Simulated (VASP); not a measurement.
# SrSn2As2 (R-3m) in VASP: a series of runs, part 2 of 2

VASP 6.6.1.

## (4) Single point, PBEsol

This run uses another cell than the first one, of 26.18 Å³/atom.

Input file INCAR:

```
PREC = Accurate
ENCUT = 520
EDIFF = 1E-7
ISMEAR = -1
SIGMA = 0.1
LREAL = False
LASPH = True
NELM = 60
ALGO = Normal
ISIF = 2
LWAVE = False
LCHARG = False
GGA = PS
NBANDS = 32
```

Input file KPOINTS:

```
regular mesh
0
Gamma
  5 5 5
```

Input file POSCAR:

```
SrSn2As2
1.0
    2.0735911121      1.1971881245      8.7882648486
   -2.0735911121      1.1971881245      8.7882648486
    0.0000000000     -2.3943772355      8.7882648486
Sr Sn As
1 2 2
Direct
    0.0000000000      0.0000000000      0.0000000000
    0.2086000000      0.2086000000      0.2086000000
    0.7914000000      0.7914000000      0.7914000000
    0.4073600000      0.4073600000      0.4073600000
    0.5926400000      0.5926400000      0.5926400000
```

Potentials or basis: VASP PAW PBE potentials, release 64 (Sr_sv, Sn_d, As).

Started as:

```sh
> cat potpaw_PBE.64/Sr_sv/POTCAR potpaw_PBE.64/Sn_d/POTCAR potpaw_PBE.64/As/POTCAR > POTCAR
> mpirun -np 1 vasp_std > vasp.out
```

OUTCAR:

```text
PREC = Accurate
   ENCUT = 520
   EDIFF = 1E-7
   ISMEAR = -1
   LREAL = False
   LASPH = True
   NELM = 60
   ISIF = 2
   GGA = PS

 ion  position               nearest neighbor table
   1  0.000  0.000  0.000-   5 3.09   4 3.09   5 3.09   5 3.09   4 3.09   4 3.09   2 4.07   3 4.07
                             2 4.07   3 4.07   2 4.07   3 4.07
   2  0.209  0.209  0.209-   5 2.74   5 2.74   5 2.74   3 3.26   3 3.26   3 3.26   1 4.07   1 4.07
                             1 4.07
   3  0.791  0.791  0.791-   4 2.74   4 2.74   4 2.74   2 3.26   2 3.26   2 3.26   1 4.07   1 4.07
                             1 4.07
   4  0.407  0.407  0.407-   3 2.74   3 2.74   3 2.74   1 3.09   1 3.09   1 3.09
   5  0.593  0.593  0.593-   2 2.74   2 2.74   2 2.74   1 3.09   1 3.09   1 3.09

  LATTYP: Found a trigonal (rhomboedric) cell.
 ALAT       =     9.1086024479
 COS(alpha) =     0.8963491721

  Lattice vectors:

 A1 = (   2.0735911121,   1.1971881245,   8.7882648486)
 A2 = (  -2.0735911121,   1.1971881245,   8.7882648486)
 A3 = (   0.0000000000,  -2.3943772355,   8.7882648486)

Analysis of symmetry for initial positions (statically):
=====================================================================
 Subroutine PRICEL returns:
 Original cell was already a primitive cell.

 Routine SETGRP: Setting up the symmetry group for a
 trigonal (rhombohedral) supercell.

 Subroutine GETGRP returns: Found 12 space group operations
 (whereof 12 operations were pure point group operations)
 out of a pool of 12 trial point group operations.

The static configuration has the point symmetry D_3d.

Analysis of symmetry for dynamics (positions and initial velocities):
=====================================================================
 Subroutine PRICEL returns:
 Original cell was already a primitive cell.

 Routine SETGRP: Setting up the symmetry group for a
 trigonal (rhombohedral) supercell.

 Subroutine GETGRP returns: Found 12 space group operations
 (whereof 12 operations were pure point group operations)
 out of a pool of 12 trial point group operations.

The dynamic configuration has the point symmetry D_3d.

 Subroutine INISYM returns: Found 12 space group operations
 (whereof 12 operations are pure point group operations),
 and found     1 'primitive' translations

----------------------------------------------------------------------------------------

                                     Primitive cell

  volume of cell :     130.9001

  direct lattice vectors                    reciprocal lattice vectors
     2.073591112  1.197188125  8.788264849     0.241127577  0.139215064  0.037929373
    -2.073591112  1.197188125  8.788264849    -0.241127577  0.139215064  0.037929373
     0.000000000 -2.394377235  8.788264849     0.000000000 -0.278430127  0.037929358

  length of vectors
     9.108602448  9.108602448  9.108602604     0.281001743  0.281001743  0.281001729

  position of ions in fractional coordinates (direct lattice)
     0.000000000  0.000000000  0.000000000
     0.208600000  0.208600000  0.208600000
     0.791400000  0.791400000  0.791400000
     0.407360000  0.407360000  0.407360000
     0.592640000  0.592640000  0.592640000

  ion indices of the primitive-cell ions
   primitive index   ion index
[... 29 lines left out ...]

 Found     19 irreducible k-points:

 Following reciprocal coordinates:
            Coordinates               Weight
  0.000000  0.000000  0.000000      1.000000
  0.200000  0.000000  0.000000      6.000000
  0.400000  0.000000  0.000000      6.000000
  0.200000  0.200000 -0.000000      6.000000
  0.400000  0.200000  0.000000     12.000000
 -0.400000  0.200000  0.000000     12.000000
[... 11 lines left out ...]
  0.400000  0.400000  0.400000      2.000000
 -0.400000  0.400000  0.400000      6.000000
   k-points           NKPTS =     19   k-points in BZ     NKDIM =     19   number of bands    NBANDS=     32
   number of dos      NEDOS =    301   number of ions     NIONS =      5
   total plane-waves  NPLWV = 343000
   dimension x,y,z NGX =    70 NGY =   70 NGZ =   70
   dimension x,y,z NGXF=   140 NGYF=  140 NGZF=  140
   ions per type =               1   2   2
   NGX,Y,Z   is equivalent  to a cutoff of  12.78, 12.78, 12.78 a.u.
   NGXF,Y,Z  is equivalent  to a cutoff of  25.55, 25.55, 25.55 a.u.
 SYSTEM =  unknown system
   PREC   = accura    normal or accurate (medium, high low for compatibility)
   ISTART =      0    job   : 0-new  1-cont  2-samecut
   ICHARG =      2    charge: 1-file 2-atom 10-const
   ISPIN  =      1    spin polarized calculation?
   LNONCOLLINEAR =      F non collinear calculations
   LSORBIT =      F    spin-orbit coupling
   LASPH  =      T    aspherical Exc in radial PAW
   ENCUT  =  520.0 eV  38.22 Ry    6.18 a.u.  16.94 16.94 16.94*2*pi/ulx,y,z
   NELM   =     60;   NELMIN=  2; NELMDL= -5     # of ELM steps
   EDIFF  = 0.1E-06   stopping-criterion for ELM
   LREAL  =      F    real-space projection
   EDIFFG = 0.1E-05   stopping-criterion for IOM
   NSW    =      0    number of steps for IOM
   IBRION =     -1    ionic relax: 0-MD 1-quasi-New 2-CG
   NFREE  =      0    steps in history (QN), initial steepest desc. (CG)
   ISIF   =      2    stress and relaxation
   ISYM   =      2    0-nonsym 1-usesym 2-fastsym
   POTIM  = 0.5000    time-step for ionic-motion
   TEBEG  =    0.0;   TEEND  =   0.0 temperature during run
   PSTRESS=    0.0 pullay stress
   NELECT =      48.0000    total number of electrons
   NUPDOWN=      -1.0000    fix difference up-down
   EMIN   =  10.00;   EMAX   =-10.00  energy-range for DOS
   EFERMI =   0.00;   METHOD = LEGACY
   ISMEAR =    -1;   SIGMA  =   0.10  broadening in eV -4-tet -1-fermi 0-gaus
   EFERMI_NEDOS =   21; number of points for ismear=-14 and -15
   IALGO  =     38    algorithm
   IMIX   =      4    mixing-type and parameters
     AMIX     =   0.40;   BMIX     =  1.00
     AMIX_MAG =   1.60;   BMIX_MAG =  1.00
  volume/ion in A,a.u.               =      26.18       176.67
  Fermi-wavevector in a.u.,A,eV,Ry     =   1.171769  2.214322 18.681370  1.373042
  Thomas-Fermi vector in A             =   2.308207
   LORBIT       =      0    0 simple, 1 ext, 2 COOP (PROOUT), +10 PAW based schemes
   GGA     = PS    functional components
   LHFCALC =     F    Hartree Fock is set to
   AEXX    =    0.0000 exact exchange contribution
   IVDW    =     0    specifies the selected vdW correction
   LEPSILON=     F    determine dielectric tensor
   LRPA    =     F    only Hartree local field effects (RPA)
 non-spin polarized calculation
  energy-cutoff  :      520.00
  volume of cell :      130.90
 maximum number of plane-waves:      3557
 NGX is ok and might be reduce to    70
   NGX = 33   NGY = 33   NGZ = 33

 number of electron      47.9999997 magnetization

 Free energy of the ion-electron system (eV)
  ---------------------------------------------------
  ext. energy  EPLUGINS =         0.00000000
  ---------------------------------------------------
  free energy    TOTEN  =       -23.32477105 eV

  energy without entropy =      -23.30969736  energy(sigma->0) =      -23.31723421

 E-fermi :   6.0067     XC(G=0):  -9.9179

 val. band max:        6.0056838145   @ k =   0.2000   0.2000   0.2000
 cond. band min:       6.1358116506   @ k =   0.0000   0.0000   0.0000
 fundamental gap:      0.1301278362
 Fermi energy:         6.0066759939

 k-point     1 :       0.0000    0.0000    0.0000
  band No.  band energies     occupation
      1     -29.6418      2.00000
      2     -15.7958      2.00000
      3     -15.7958      2.00000
      4     -15.7408      2.00000
      5     -15.7408      2.00000
      6     -15.7266      2.00000
[... 654 lines left out ...]
     31       9.5632      0.00000
     32       9.8159      0.00000

------------------------ aborting loop because EDIFF is reached ----------------------------------------

  FORCE on cell =-STRESS in cart. coord.  units (eV):
  Direction    XX          YY          ZZ          XY          YZ          ZX
  --------------------------------------------------------------------------------------
  -------------------------------------------------------------------------------------
  Total        2.1726254      2.1726257      1.0586559      0.0000000     -0.0000000      0.0000000
  in kB       26.5922701     26.5922730     12.9576235      0.0000000     -0.0000005      0.0000000
  external PRESSURE =      22.0473889 kB  Pullay stress =       0.0000000 kB

 VOLUME and BASIS-vectors are now :
 -----------------------------------------------------------------------------
  energy-cutoff  :      520.00
  volume of cell :      130.90
      direct lattice vectors                 reciprocal lattice vectors
     2.073591112  1.197188125  8.788264849     0.241127577  0.139215064  0.037929373
    -2.073591112  1.197188125  8.788264849    -0.241127577  0.139215064  0.037929373
     0.000000000 -2.394377235  8.788264849     0.000000000 -0.278430127  0.037929358

 POSITION                                       TOTAL-FORCE (eV/Angst)
 -----------------------------------------------------------------------------------
      0.00000      0.00000      0.00000         0.000000     -0.000000      0.000000
      0.00000     -0.00000      5.49970         0.000000      0.000000     -0.210987
      0.00000     -0.00000     20.86510         0.000000     -0.000000      0.210987
      0.00000     -0.00000     10.73996         0.000000      0.000000     -0.118500
      0.00000     -0.00000     15.62483         0.000000     -0.000000      0.118500
 -----------------------------------------------------------------------------------
    total drift:                                0.000000      0.000000     -0.000000

  FREE ENERGIE OF THE ION-ELECTRON SYSTEM (eV)
  ---------------------------------------------------
  free  energy   TOTEN  =       -23.3247710530 eV

  energy  without entropy=      -23.3096973586  energy(sigma->0) =      -23.31723421
```

OSZICAR:

```text
N       E                     dE             d eps       ncg     rms          rms(c)
DAV:   1     0.441702000213E+03    0.44170E+03   -0.22646E+04  1288   0.184E+03
DAV:   2     0.342207996251E+02   -0.40748E+03   -0.39073E+03  1224   0.507E+02
DAV:   3    -0.210507723488E+02   -0.55272E+02   -0.53269E+02  1544   0.158E+02
DAV:   4    -0.238295112050E+02   -0.27787E+01   -0.27577E+01  1720   0.346E+01
DAV:   5    -0.239862141884E+02   -0.15670E+00   -0.15662E+00  2112   0.695E+00    0.212E+01
DAV:   6    -0.233420659359E+02    0.64415E+00   -0.10377E+00  1640   0.729E+00    0.106E+01
DAV:   7    -0.233311044148E+02    0.10962E-01   -0.56062E-01  1616   0.291E+00    0.268E+00
DAV:   8    -0.233252121806E+02    0.58922E-02   -0.29552E-02  1848   0.121E+00    0.713E-01
DAV:   9    -0.233247314348E+02    0.48075E-03   -0.76970E-03  1720   0.368E-01    0.183E-01
DAV:  10    -0.233247470837E+02   -0.15649E-04   -0.93756E-04  1648   0.139E-01    0.782E-02
DAV:  11    -0.233247667556E+02   -0.19672E-04   -0.70672E-05  1696   0.389E-02    0.294E-02
DAV:  12    -0.233247707684E+02   -0.40128E-05   -0.92758E-06  1808   0.157E-02    0.798E-03
DAV:  13    -0.233247711075E+02   -0.33906E-06   -0.18380E-06  1488   0.598E-03    0.495E-03
DAV:  14    -0.233247710530E+02    0.54512E-07   -0.25764E-07  1288   0.242E-03
   1 F= -.23324771E+02 E0= -.23317234E+02  d E =-.150737E-01
```

It took 17 min on 1 thread of Intel Xeon 8259CL, shared host; peak memory 0.67 GiB.

What came out:

```yaml
Free_energy: -23.3248 eV
Pressure: 2.2 GPa
Largest_force: 0.211 eV/Å
Band_gap_on_the_k_mesh: 0.03 eV (least direct gap 0.18 eV)
```

Forces on the atoms (eV/Å):
```
Sr   0.000  0.000  0.000
Sn   0.000  0.000 -0.211
Sn   0.000  0.000  0.211
As   0.000  0.000 -0.118
As   0.000  0.000  0.118
```

Caveat: the smearing spreads over this small gap; semilocal functionals underestimate gaps, and a narrow one can read as zero; the PAW data sets were made with another functional, which shifts forces and pressure a little; spin-orbit coupling is left out, which moves the levels of the heavy elements. A k mesh can miss the band edges.

## (5) Single point, PBEsol

This run uses another cell than the first one, of 27.27 Å³/atom.

Input file INCAR:

```
SYSTEM = SrSn2As2
ALGO = Normal
EDIFF = 1E-6
ENCUT = 520
GGA = PS
ISIF = 2
ISMEAR = -1
LASPH = .True.
LCHARG = .True.
LELF = .True.
LREAL = .False.
LVHAR = .True.
LWAVE = .False.
NBANDS = 32
NELM = 60
PREC = Accurate
SIGMA = 0.1
```

Input file KPOINTS:

```
k-points
0
Gamma
  5 5 5
  0 0 0
```

Edit POSCAR of step 4 so:

```diff
@@ -2,5 +2,5 @@
 1.0
-    2.0735911121      1.1971881245      8.7882648486
-   -2.0735911121      1.1971881245      8.7882648486
-    0.0000000000     -2.3943772355      8.7882648486
+    2.1020000000      1.2135900000      8.9086670000
+   -2.1020000000      1.2135900000      8.9086670000
+    0.0000000000     -2.4271810000      8.9086670000
 Sr Sn As
```

Started as:

```sh
> cat potpaw_PBE.64/Sr_sv/POTCAR potpaw_PBE.64/Sn_d/POTCAR potpaw_PBE.64/As/POTCAR > POTCAR
> mpirun -np 1 vasp_std > vasp.out
```

Run time: 16 min. Hardware: 1 thread of Intel Xeon 8259CL, shared host; peak memory 0.67 GiB.

It converged, with:

```
Free energy            : -23.3594 eV
Pressure               : -0.1 GPa
Largest force          : 0.038 eV/Å
Band gap on the k mesh : 0.08 eV (least direct gap 0.15 eV)
```

Forces in eV/Å, atoms in the order of the input:
```
Sr   0.000  0.000  0.000
Sn   0.000  0.000 -0.038
Sn   0.000  0.000  0.038
As   0.000  0.000 -0.038
As   0.000  0.000  0.038
```

Stress tensor (GPa, compression positive):
```
 0.16  0.00  0.00
 0.00  0.16  0.00
 0.00  0.00 -0.75
```

Levels at points of the mesh, in eV from the valence-band top:
| k point | band 21 | band 22 | band 23 | band 24 | band 25 | band 26 | band 27 | band 28 |
| --- | --- | --- | --- | --- | --- | --- | --- | --- |
| (0.00, 0.00, 0.00) | -1.85 | -1.42 | -1.42 | 0.00 | 0.15 | 1.02 | 1.02 | 2.62 |

Caveat: the smearing spreads over this small gap; semilocal functionals underestimate gaps, and a narrow one can read as zero; the PAW data sets were made with another functional, which shifts forces and pressure a little; spin-orbit coupling is left out, which moves the levels of the heavy elements. A k mesh can miss the band edges.

## (6) Overview

| cell | gap on the mesh (eV) | pressure (GPa) | largest force (eV/Å) |
| --- | --- | --- | --- |
| a = 8.848 Å, angles 26.3°, 5 atoms | none | 8.8 | 0.62 |
| a = 8.980 Å, angles 26.3°, 5 atoms | none | 5.1 | 0.40 |
| a = 9.109 Å, angles 26.3°, 5 atoms | 0.03 | 2.2 | 0.21 |
| a = 9.233 Å, angles 26.3°, 5 atoms | 0.08 | -0.1 | 0.04 |

Alike in all rows: task single point; level PBEsol; potentials or basis VASP PAW PBE potentials, release 64 (Sr_sv, Sn_d, As); no spin polarisation; k mesh 5 × 5 × 5; cutoff (eV) 520; smearing fermi-dirac 0.1 eV.

Caveats: some runs use coarse meshes; semilocal functionals underestimate gaps, and a narrow one can read as zero; the PAW data sets were made with another functional, which shifts forces and pressure a little; spin-orbit coupling is left out, which moves the levels of the heavy elements; the smearing spreads over this small gap (at least some runs); the cell stands under pressure (at least some runs).

Total energies depend on the potentials used, so only differences within one code and one set of settings carry meaning.

The gap in the log of VASP goes by the Fermi energy; the results here count the filled bands.